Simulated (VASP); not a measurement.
# Si11BN16 (a cell with a defect) in VASP: notebook, part 3 of 3

VASP 6.6.1. Earlier steps stand in the parts before.

## Step 4: Single point, PBE

Contents of INCAR:

```
SYSTEM = Si11BN16
  PREC = Accurate
  ENCUT = 520
  EDIFF = 1E-6
  ISMEAR = 0
  SIGMA = 0.01
  LREAL = .FALSE.
  LASPH = .TRUE.
  NELM = 120
  ALGO = Normal
  ISIF = 2
  LWAVE = .FALSE.
  LCHARG = .FALSE.
  GGA = PE
  NELECT = 126.0
  NBANDS = 84
  GGA_COMPAT = .FALSE.
```

Contents of KPOINTS:

```
Automatic mesh
0
Gamma
  1 1 1
  0.25 0.25 0.25
```

Contents of POSCAR:

```
Si11BN16
1.0
    7.6633883346      0.0000000000      0.0000000000
   -3.8316941673      6.6366889768      0.0000000000
    0.0000000000      0.0000000000      5.8522779955
Si N B
11 16 1
Direct
    0.2293811748      0.8335773864      0.3775839616
    0.4086056804      0.2315130054      0.1243171639
    0.8260707110      0.5969899069      0.1265228543
    0.1803381948      0.4032284339      0.3765764988
    0.5908171237      0.7696592659      0.3741644622
    0.7753050356      0.1738045089      0.1259843794
    0.2292226274      0.8334282123      0.8678284644
    0.8156553229      0.5890756018      0.6260809782
    0.1805728057      0.4034489748      0.8665447469
    0.5906908245      0.7698550374      0.8736569443
    0.7621389412      0.1735395934      0.6256892645
    0.3303554406      0.6693036102      0.3695949084
    0.6714654941      0.3333927864      0.1312567739
    0.9653362453      0.6693426844      0.3787975469
    0.2948494253      0.9707900439      0.1225955585
    0.6622860153      0.6952676674      0.1242248848
    0.3409396813      0.2987383152      0.3899085280
    0.0402739070      0.3251369421      0.1217140917
    0.6998813786      0.0302993805      0.3752451702
    0.3303185004      0.6695128571      0.8652404159
    0.6468590613      0.3248726751      0.6281784321
    0.9646926902      0.6683482635      0.8730589933
    0.3030059619      0.9865753669      0.6228958097
    0.6645573719      0.7000437647      0.6242897204
    0.3421752070      0.2992040035      0.8577741731
    0.0281958927      0.3301176514      0.6217619587
    0.7001552545      0.0307607934      0.8764344147
    0.4069735061      0.2263687600      0.6236537554
```

Potentials or basis: VASP PAW PBE potentials, release 64 (Si, N, B).

On the command line:

```bash
$ cat potpaw_PBE.64/Si/POTCAR potpaw_PBE.64/N/POTCAR potpaw_PBE.64/B/POTCAR > POTCAR
$ mpirun -np 1 vasp_std > vasp.out
```

OUTCAR:

```text
SYSTEM = Si11BN16
   PREC = Accurate
   ENCUT = 520
   EDIFF = 1E-6
   ISMEAR = 0
   LREAL = .FALSE.
   LASPH = .TRUE.
   NELM = 120
   ISIF = 2
   GGA = PE
   NELECT = 126.0

 ion  position               nearest neighbor table
   1  0.229  0.834  0.378-  15 1.75  23 1.76  14 1.77  12 1.78   7 2.87   7 2.98   2 3.03   5 3.04
                             3 3.07   8 3.12   4 3.13
   2  0.409  0.232  0.124-  15 1.74  13 1.76  17 1.79  25 1.80   3 3.02   1 3.03   7 3.04   4 3.05
                             6 3.06   9 3.06
   3  0.826  0.597  0.127-  14 1.74  22 1.75  16 1.76  13 1.76   8 2.92   8 2.93   2 3.02   1 3.07
                             6 3.07   5 3.08   7 3.09  10 3.10
   4  0.180  0.403  0.377-  26 1.75  18 1.76  12 1.77  17 1.77   9 2.87   9 2.98   5 2.99   2 3.05
[... 735 lines left out ...]
  external PRESSURE =    -109.4781030 kB  Pullay stress =       0.0000000 kB

 VOLUME and BASIS-vectors are now :
 -----------------------------------------------------------------------------
  energy-cutoff  :      520.00
  volume of cell :      297.64
      direct lattice vectors                 reciprocal lattice vectors
     7.663388335  0.000000000  0.000000000     0.130490581  0.075338772  0.000000000
    -3.831694167  6.636688977  0.000000000     0.000000000  0.150677545  0.000000000
     0.000000000  0.000000000  5.852277995     0.000000000  0.000000000  0.170873633

 POSITION                                       TOTAL-FORCE (eV/Angst)
 -----------------------------------------------------------------------------------
     -1.43618      5.53219      2.20973        -0.010806     -0.228684     -0.030154
      2.24422      1.53648      0.72754        -0.207985      0.279036      0.022053
      4.04302      3.96204      0.74045        -0.134949     -0.022753     -0.059489
     -0.16305      2.67610      2.20383         0.141731     -0.014945      0.019227
      1.57856      5.10799      2.18971         0.170228     -0.276016      0.038524
      5.27550      1.15349      0.73730         0.106192      0.203938     -0.020153
[... 20 lines left out ...]
      5.24770      0.20415      5.12914        -0.083219      0.144911     -0.043075
      2.25142      1.50234      3.64980        -0.236914      0.225261      0.053345
 -----------------------------------------------------------------------------------
    total drift:                               -0.000472     -0.000025     -0.000055

  FREE ENERGIE OF THE ION-ELECTRON SYSTEM (eV)
  ---------------------------------------------------
  free  energy   TOTEN  =      -233.2844322640 eV

  energy  without entropy=     -233.2844322640  energy(sigma->0) =     -233.28443226
```

OSZICAR:

```text
N       E                     dE             d eps       ncg     rms          rms(c)
DAV:   1     0.579492867886E+03    0.57949E+03   -0.62256E+04  1008   0.139E+03
DAV:   2    -0.208200373916E+03   -0.78769E+03   -0.76207E+03  1288   0.293E+02
[... 13 lines left out ...]
DAV:  16    -0.233284620095E+03   -0.60397E-03   -0.45536E-03  1208   0.163E-01    0.182E-01
DAV:  17    -0.233284446312E+03    0.17378E-03   -0.58133E-03  1312   0.140E-01    0.745E-02
DAV:  18    -0.233284424096E+03    0.22216E-04   -0.89209E-04  1272   0.643E-02    0.259E-02
DAV:  19    -0.233284431524E+03   -0.74280E-05   -0.67001E-05  1192   0.250E-02    0.179E-02
DAV:  20    -0.233284431748E+03   -0.22423E-06   -0.44701E-05  1272   0.141E-02    0.135E-02
DAV:  21    -0.233284433144E+03   -0.13953E-05   -0.37402E-05  1016   0.120E-02    0.101E-02
DAV:  22    -0.233284432264E+03    0.87953E-06   -0.50022E-06   736   0.595E-03
   1 F= -.23328443E+03 E0= -.23328443E+03  d E =-.386377E-13
```

stdout:

```text
POSCAR found type information on POSCAR SiN B
 POSCAR found :  3 types and      28 ions
 scaLAPACK will be used
 -----------------------------------------------------------------------------
|                                                                             |
|                                                                             |
|     You have a (more or less) 'large supercell' and for larger cells it     |
|     might be more efficient to use real-space projection operators.         |
|     Therefore, try LREAL= Auto in the INCAR file.                           |
|     Mind: For very accurate calculation, you might also keep the            |
|     reciprocal projection scheme (i.e. LREAL=.FALSE.).                      |
|                                                                             |
 -----------------------------------------------------------------------------

 LDA part: xc-table for (Slater+PW92), standard interpolation
 POSCAR, INCAR and KPOINTS ok, starting setup
 FFT: planning ... GRIDC
 FFT: planning ... GRID_SOFT
 FFT: planning ... GRID
 WAVECAR not read
 entering main loop
 the old and the new charge density differ
 old charge density:   127.00000 new  126.00000
    0.378E+01
```

It took 4.9 min on 1 thread of Intel Xeon 8259CL, shared host; peak memory 0.44 GiB.

Results:

```yaml
Free_energy: -233.2844 eV
Largest_force: 0.349 eV/Å
```

Forces on the atoms (eV/Å):
```
Si  -0.011 -0.229 -0.030
Si  -0.208  0.279  0.022
Si  -0.135 -0.023 -0.059
Si   0.142 -0.015  0.019
Si   0.170 -0.276  0.039
Si   0.106  0.204 -0.020
Si  -0.059 -0.236  0.057
Si  -0.165  0.023 -0.047
Si   0.143 -0.037  0.027
Si   0.205 -0.270 -0.011
Si   0.147  0.187 -0.047
N   -0.163 -0.020  0.186
N    0.158  0.082 -0.200
N    0.125  0.112 -0.030
N    0.070 -0.147  0.039
N   -0.008  0.081 -0.031
N    0.062 -0.060 -0.022
N   -0.168 -0.110  0.057
N   -0.057  0.164 -0.050
N   -0.140 -0.028  0.180
N    0.094  0.050 -0.155
N    0.164  0.142 -0.011
N    0.080 -0.143  0.010
N    0.002  0.071 -0.016
N   -0.029 -0.063  0.005
N   -0.205 -0.108  0.080
N   -0.083  0.145 -0.043
B   -0.237  0.225  0.053
```

Caveat: the cell carries a net charge on a neutralising background, which shifts energy and pressure; the cell is charged against a uniform background, so pressure and absolute levels hang on convention.

## Step 5: Single point, r2SCAN

Contents of POSCAR:

```
Si11BN16
1.0
    7.6633883346      0.0000000000      0.0000000000
   -3.8316941673      6.6366889768      0.0000000000
    0.0000000000      0.0000000000      5.8522779955
Si N B
11 16 1
Direct
    0.2343738372      0.8311490207      0.3815133366
    0.4068697451      0.2319258407      0.1278812313
    0.8273737292      0.5940002846      0.1273766609
    0.1804957945      0.3997655997      0.3799702346
    0.5923035958      0.7676964956      0.3756228841
    0.7721611192      0.1753728242      0.1265193338
    0.2342329709      0.8310482048      0.8710203398
    0.8162748650      0.5848682820      0.6273485686
    0.1803974218      0.3995114009      0.8705877698
    0.5923500827      0.7677572915      0.8743282459
    0.7593244706      0.1760770877      0.6264927130
    0.3321342715      0.6655504696      0.3745172129
    0.6704814131      0.3337246687      0.1298988647
    0.9687365689      0.6695218997      0.3801508074
    0.2994576023      0.9689114393      0.1267194742
    0.6707465364      0.7006527695      0.1251498386
    0.3359877321      0.2943110620      0.3914576607
    0.0368101266      0.3257101421      0.1251648289
    0.6998049961      0.0295781246      0.3755103720
    0.3321063275      0.6654053939      0.8707658828
    0.6488517953      0.3262212061      0.6294215154
    0.9686278892      0.6690185519      0.8749525399
    0.3073956013      0.9836385116      0.6268357863
    0.6723586420      0.7041833580      0.6251824696
    0.3358785127      0.2937067207      0.8634588025
    0.0264472118      0.3291148289      0.6250797867
    0.6998140785      0.0296838658      0.8766483440
    0.4073055741      0.2270315977      0.6281785744
```

Contents of INCAR.step1:

```
PREC = Accurate
ENCUT = 580
ISMEAR = -1
SIGMA = 0.01
LREAL = False
LASPH = True
NELM = 120
NBANDS = 84
NELECT = 128.0
GGA = PE
ALGO = Normal
EDIFF = 1E-5
LWAVE = True
LCHARG = False
GGA_COMPAT = False
```

Contents of INCAR.step2:

```
PREC = Accurate
ENCUT = 580
EDIFF = 1E-6
ISMEAR = -1
SIGMA = 0.01
LREAL = False
LASPH = True
NELM = 120
ALGO = Normal
ISIF = 2
LWAVE = False
LCHARG = True
METAGGA = R2SCAN
LMIXTAU = True
LELF = True
LVHAR = True
NBANDS = 84
NELECT = 128.0
ISTART = 1
GGA_COMPAT = False
```

KPOINTS is that of step 4.

On the command line:

```bash
$ cat potpaw_PBE.64/Si/POTCAR potpaw_PBE.64/N/POTCAR potpaw_PBE.64/B/POTCAR > POTCAR
$ cp INCAR.step1 INCAR
$ mpirun -np 1 vasp_std > vasp.out
$ cp INCAR.step2 INCAR
$ mpirun -np 1 vasp_std > vasp.out
```

Run time: 12 min. Hardware: 1 thread of Intel Xeon 8259CL, shared host; peak memory 0.5 GiB.

Results (log left out):

```yaml
Free_energy: -277.6941 eV
Largest_force: 0.441 eV/Å
```

Forces on the atoms (eV/Å):
```
Si  -0.143 -0.122  0.010
Si   0.064 -0.006 -0.026
Si  -0.013 -0.023  0.007
Si  -0.032  0.008  0.009
Si   0.042 -0.031  0.026
Si   0.108  0.109 -0.033
Si  -0.130 -0.126  0.070
Si  -0.054  0.014 -0.002
Si  -0.012  0.009 -0.008
Si   0.034 -0.034  0.012
Si   0.129  0.106 -0.042
N    0.024  0.010  0.127
N    0.029  0.026 -0.112
N    0.058  0.049 -0.090
N    0.035 -0.121 -0.043
N   -0.085  0.027  0.035
N   -0.065  0.046 -0.265
N   -0.076 -0.087  0.048
N   -0.052  0.136  0.019
N    0.020  0.020  0.101
N    0.320  0.118 -0.089
N    0.053  0.070 -0.027
N    0.047 -0.436 -0.044
N   -0.090 -0.009  0.033
N   -0.099  0.079  0.193
N   -0.035 -0.073  0.059
N   -0.047  0.129  0.053
B   -0.031  0.113 -0.022
```

Levels at points of the mesh, in eV from the Fermi level:
| k point | band 62 | band 63 | band 64 | band 65 | band 66 | band 67 |
| --- | --- | --- | --- | --- | --- | --- |
| (0.25, 0.25, 0.25) | -0.71 | -0.55 | -0.31 | 5.27 | 5.55 | 5.66 |

Caveat: the cell carries a net charge on a neutralising background, which shifts energy and pressure; the cell is charged against a uniform background, so pressure and absolute levels hang on convention; the PAW data sets were made with another functional, which shifts forces and pressure a little.
